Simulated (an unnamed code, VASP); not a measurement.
# Cross-check of SiO2 between VASP and the unnamed code, part 2 of 2

Aim: how closely do two programs agree when they are given the same cell, functional and k mesh? The cell is taken from a series of runs on this material, whose earlier steps may have relaxed, scaled, displaced or heated it; both programs get it as it stands.

VASP 6.6.1 and the unnamed code.

So far: Set-up; VASP: dielectric response, r2SCAN.

## (3) the unnamed code: dielectric response, r2SCAN

Level of this step: the unnamed code beside VASP: Kohn-Sham DFT, plane waves, r2SCAN (unnamed code).

The unnamed code runs on its default PAW (the set named soft_2) files.

The same cell, functional and mesh now go to the unnamed code, which takes its cutoff from its data sets.

input.yaml reads:

```yaml
crystal:
  lattice:
    - [4.91636, 0.0, 0.0]
    - [-2.45818, 4.2576926541, 0.0]
    - [0.0, 0.0, 5.4084]
  atoms:
    - { symbol: Si, position: [0.53027, 0.53027, 0.0] }
    - { symbol: Si, position: [0.0, 0.46973, 0.3333333333] }
    - { symbol: Si, position: [0.46973, 0.0, 0.6666666667] }
    - { symbol: O, position: [0.58646, 0.85404, 0.8810866667] }
    - { symbol: O, position: [0.14596, 0.73242, 0.5477533333] }
    - { symbol: O, position: [0.26758, 0.41354, 0.21442] }
    - { symbol: O, position: [0.85404, 0.58646, 0.1189133333] }
    - { symbol: O, position: [0.73242, 0.14596, 0.4522466667] }
    - { symbol: O, position: [0.41354, 0.26758, 0.78558] }
kpoints:
  mp_grid: { grid: [5, 5, 4] }
scf:
  occupations: { method: fixed }
hamiltonian:
  xc: r2scan
  pseudopotentials: { kind: paw }
dielectric: {}
```

The run is started by

```
dft run input.yaml --threads 4 --pin off --max-ram 8192MiB --backend cpu --events-out ev --progress --plain --runs-dir out
```

Numbers of over 12 decimals in the logs are rounded to 6 here.

The program printed:

```text
Engine: dft, x86_64-unknown-linux-gnu
Pseudopotentials: kind: paw
Pseudopotential: Si, paw, valence charge 4, recommended cutoff 500 eV (meta_gga), Si.paw
Pseudopotential: O, paw, valence charge 6, recommended cutoff 500 eV (meta_gga), O.paw
Functional definition: r2SCAN
  parameter k0 = 0.174
  parameter k1 = 0.065
  parameter a1 = 4.9479
  exchange = r2scan_x(k0 = k0, k1 = k1, a1 = a1)
  correlation = r2scan_c
Crystal: 9 atoms, lattice volume = 113.211 Å³
Basis set: ecut = 500 eV, 2869 PW (Γ), exchange–correlation on 144×144×192 points (64 copies of the dense FFT grid, shifted against one another)
Bands: 33, of which v1, the nominal top of the filled ones, is band 24 counted from 1 (23 counted from 0)
Symmetry: 6 space group operations
k-points: 51 of 100 (irreducible under 1 space group operation, time reversal used)
Non-local potential: Si, projectors of the file, l = 0: 2, l = 1: 2, l = 2: 2
Non-local potential: O, projectors of the file, l = 0: 2, l = 1: 2, l = 2: 1
PAW form: soft (Blöchl's): semilocal exchange-correlation on the pseudo side does not see the compensation charge
PAW frozen core: Si, regenerated for the run's functional (the file was generated under x = pbe(κ = 0.804, μ = 0.219515), c = pbe(β = 0.066725))
PAW frozen core: O, regenerated for the run's functional (the file was generated under x = pbe(κ = 0.804, μ = 0.219515), c = pbe(β = 0.066725))
PAW one-centre angular grid: Si, 302 points (default); XC on 160 Gauss nodes
PAW one-centre angular grid: O, 302 points (default); XC on 160 Gauss nodes
Initial density: superposition of atomic densities (neutral atoms: chi_scale 0, normalization atom), corrected by the library's trained network
Initial wavefunctions: pseudopotential atomic-orbital guess
Functional: x = r2scan, c = r2scan; τ floored in thin density (d = 2e-4 eV/Å³)
SCF iter   1: F=—  HF=-5340.033691 eV  |F-HF|=—  |Δ(HF+E_count)|=         —  Δρ=6.87e-3  dr2=5.34e-2  dr2_τ=8.00e-1  ethr=1.77e-3  ⟨swp⟩=5.0  Hψ=7710  notcnv=0  defer=326
preconditioner: auto → Resta (q_TF=auto, 2.365 Å⁻¹)  ε∞=2.8  [insulator: Δε(μ)=6.678 eV  Ē_g=18.266 eV  n_scr=22 (ndim 8)  ℏωp=24.2 eV  f_vac=0.113  ε∞_Penn≈2.8]
SCF iter   2: F=—  HF=-5340.289271 eV  |F-HF|=—  |Δ(HF+E_count)|=   2.56e-1  Δρ=4.69e-3  dr2=1.81e-2  dr2_τ=1.12e-3  ethr=1.11e-4  ⟨swp⟩=3.0  Hψ=3571  notcnv=0  defer=357
SCF iter   3: F=—  HF=-5340.286209 eV  |F-HF|=—  |Δ(HF+E_count)|=   3.06e-3  Δρ=5.06e-4  dr2=9.51e-5  dr2_τ=1.39e-4  ethr=3.76e-5  ⟨swp⟩=2.0  Hψ=2596  notcnv=0  defer=356
SCF iter   4: F=—  HF=-5340.286336 eV  |F-HF|=—  |Δ(HF+E_count)|=   1.27e-4  Δρ=1.86e-4  dr2=1.77e-5  dr2_τ=1.85e-6  ethr=1.98e-7  ⟨swp⟩=2.0  Hψ=2902  notcnv=0  defer=356
SCF iter   5: F=—  HF=-5340.286341 eV  |F-HF|=—  |Δ(HF+E_count)|=   4.82e-6  Δρ=5.92e-5  dr2=3.92e-6  dr2_τ=2.30e-7  ethr=3.69e-8  ⟨swp⟩=2.0  Hψ=2673  notcnv=0  defer=301
SCF iter   6: F=—  HF=-5340.286340 eV  |F-HF|=—  |Δ(HF+E_count)|=   3.19e-7  Δρ=2.28e-5  dr2=6.63e-7  dr2_τ=1.15e-8  ethr=8.17e-9  ⟨swp⟩=3.0  Hψ=2914  notcnv=0  defer=140
SCF iter   7: F=—  HF=-5340.286340 eV  |F-HF|=—  |Δ(HF+E_count)|=   1.36e-7  Δρ=4.15e-6  dr2=2.08e-8  dr2_τ=6.14e-10  ethr=1.38e-9  ⟨swp⟩=3.0  Hψ=3162  notcnv=0  defer=140
SCF iter   8: F=—  HF=-5340.286340 eV  |F-HF|=—  |Δ(HF+E_count)|=   4.73e-9  Δρ=3.63e-7  dr2=1.35e-10  dr2_τ=1.31e-11  ethr=4.34e-11  ⟨swp⟩=2.0  Hψ=2751  notcnv=0  defer=140
SCF iter   9: F=-5340.286340 eV  HF=-5340.286340 eV  |F-HF|=2.73e-12  |Δ(HF+E_count)|=  8.64e-11  Δρ=8.14e-8  dr2=7.37e-12  dr2_τ=1.76e-13  ethr=1.00e-12  ⟨swp⟩=12.3  Hψ=7050  notcnv=0
SCF 1 converged in 9 iterations: F = -5340.286340 eV  dr2 = 7.37e-12
  greatest PAW one-centre occupation: 0.870 electrons in one spin orbital (limit 2), on the O atom at site 8 (counted from 0), in its partial waves of l = 0
NSCF: frozen V_eff on 8 k-points
DFPT response loops at Γ: preconditioner auto → none (the input reference at scf.mixing.eps_inf says where Resta's filter doesn't serve); β = 0.50; Broyden in place of MSR1
SCF converged after 9 iterations
Free energy (F): -5340.286340 eV
Harris-Foulkes:  -5340.286340 eV  (|F-HF|=2.73e-12)
Internal energy: -5340.286340 eV  (E = F + TS)
E sigma→0 (E₀):  -5340.286340 eV
Fermi energy:    2.057514 eV
--- Per-component energies (eV) ---
  E_band       = -241.551244
  E_kinetic    = 1216.864397
  E_local      = -2959.605000  (includes V_loc(G=0)·N_el)
  E_nonlocal   = 354.386718
  E_hartree    = 1065.464285
  E_xc         = -600.810295
  E_vxc        = -795.166044  (∫ρ·V_xc dr)
  E_paw        = -2525.874277  (= ΣΔE_a)
  E_vpaw       = -238.864872  (= ΣTr[D̂ρ^β])
  E_aug_tail   = 0.006416  (compensation charges beyond the density's cutoff)
  E_vtau       = 49.898457  (kinetic-family band-sum trace: ∫τ·v_τ [+ j·A + Jᵃ·Aᵃ] dr)
  E_ewald      = -1890.297640
  E_core_change = -0.420944  (= ΣΔE_core)
  E_smearing   = -0.000000  (= −TS)
  E_closure    = -0.000000  (closes the sum)
  Σ components = -5340.286340   (vs F -5340.286340, Δ=0.00e0)
--- Band table (eV; the first three rows and the last of 51) ---
  k-point 0: bands = [... 20 lower, 1.0462, 1.3734, 1.7539, 1.7539, 8.7061, 12.1826, 12.1826, 12.7016, ... 5 higher]
  k-point 1: bands = [... 20 lower, 0.9802, 1.5272, 1.8397, 1.9712, 9.3157, 12.0384, 12.0564, 12.1458, ... 5 higher]
  k-point 2: bands = [... 20 lower, 0.8441, 1.8493, 1.8493, 1.9757, 10.7099, 10.7099, 11.8335, 12.7494, ... 5 higher]
  k-point 50: bands = [... 20 lower, 1.1175, 1.2775, 1.6657, 1.9573, 10.6590, 12.1628, 12.5907, 12.8564, ... 5 higher]
--- Dielectric response (ions clamped): 2 representative field directions + reference, on 51 of 100 k-points (Σ response iterations 17) ---
  k mesh reduced under 1 symmetry operation, with k and −k counted as one. Each operation leaves every solved perturbation unchanged. A smaller set is not considered because the run solves the response to a homogeneous field
  ε∞ (high-frequency dielectric tensor):
        2.366806    -0.000000     0.000000
       -0.000000     2.366806     0.000000
        0.000000    -0.000000     2.394150
  Born effective charges Z* (e; rows j = field, columns β = displacement):
    site 0:
         3.49700   -0.27374   -0.23466
        -0.27374    3.18092    0.13548
         0.20654   -0.11925    3.45067
    site 1:
         3.49700    0.27374    0.23466
         0.27374    3.18092    0.13548
        -0.20654   -0.11925    3.45067
    site 2:
         3.02287   -0.00000    0.00000
        -0.00000    3.65504   -0.27097
         0.00000    0.23849    3.45067
    site 3:
        -1.42297    0.51093   -0.44243
         0.55586   -1.91599    0.63439
        -0.50137    0.60484   -1.72533
    site 4:
        -1.33080   -0.50265   -0.32818
        -0.45772   -2.00816   -0.70035
        -0.27312   -0.73662   -1.72533
    site 5:
        -2.25467   -0.07568    0.77061
        -0.03075   -1.08429    0.06597
         0.77449    0.13178   -1.72533
    site 6:
        -2.25467    0.07568   -0.77061
         0.03075   -1.08429    0.06597
        -0.77449    0.13178   -1.72533
    site 7:
        -1.42297   -0.51093    0.44243
        -0.55586   -1.91599    0.63439
         0.50137    0.60484   -1.72533
    site 8:
        -1.33080    0.50265    0.32818
         0.45772   -2.00816   -0.70035
         0.27312   -0.73662   -1.72533
  Z* charge neutrality: 1.235e-4 e pre-enforcement
  k-mesh period / interband length: 21.6 Å / 0.92 Å = 23.47 at k = (0.0000, 0.0000, 0.0000), direct gap 6.952 eV — 14 or more, which is no proof of convergence
```

Wall time 46 s (4 threads of Intel Xeon Platinum 8488C (Sapphire Rapids), shared host); peak memory 1.8 GiB.

## (4) Side by side

Known differences besides the potentials themselves: VASP keeps PBE cores, the unnamed code makes them for the functional; fixed occupations in the unnamed code, narrow Gaussian smearing in VASP; the cutoff is 500 eV in the unnamed code and 580 eV in VASP; VASP takes ε∞ from a finite field, the unnamed code from linear response. Total energies have different zeros and are not compared.

The two programs side by side:

| quantity | unnamed code | VASP | difference |
| --- | --- | --- | --- |
| ε∞ xx | 2.37 | 2.36 | +0.24 % |
| ε∞ yy | 2.37 | 2.36 | +0.24 % |
| ε∞ zz | 2.39 | 2.39 | +0.27 % |

## (5) Results

```yaml
difference_in_eps_infinity_zz_dielectric_response_r2scan: 0.27 %
```

The difference in ε∞ zz is 0.27 % (dielectric response, r2SCAN), within the 5 % picked in this series as the mark of a large difference. Such differences can come from data sets, numerical settings and the points named under the comparisons, not from the functional's error against experiment.

[Lines on the potential files, build, host, timing and source positions are cut from VASP's logs without a mark.]

[Logs are printed without paths, hosts, clocks, repeated set-up lines and the standing remarks that a program may print on its own settings, such as how far it seeks lower states.]

[Hosts, paths, dates, database ids (printed as entryN), source tags and the programs' standing remarks are cut or masked in the printed files.]

[VASP runs that did not converge can be left out without a line of their own.]
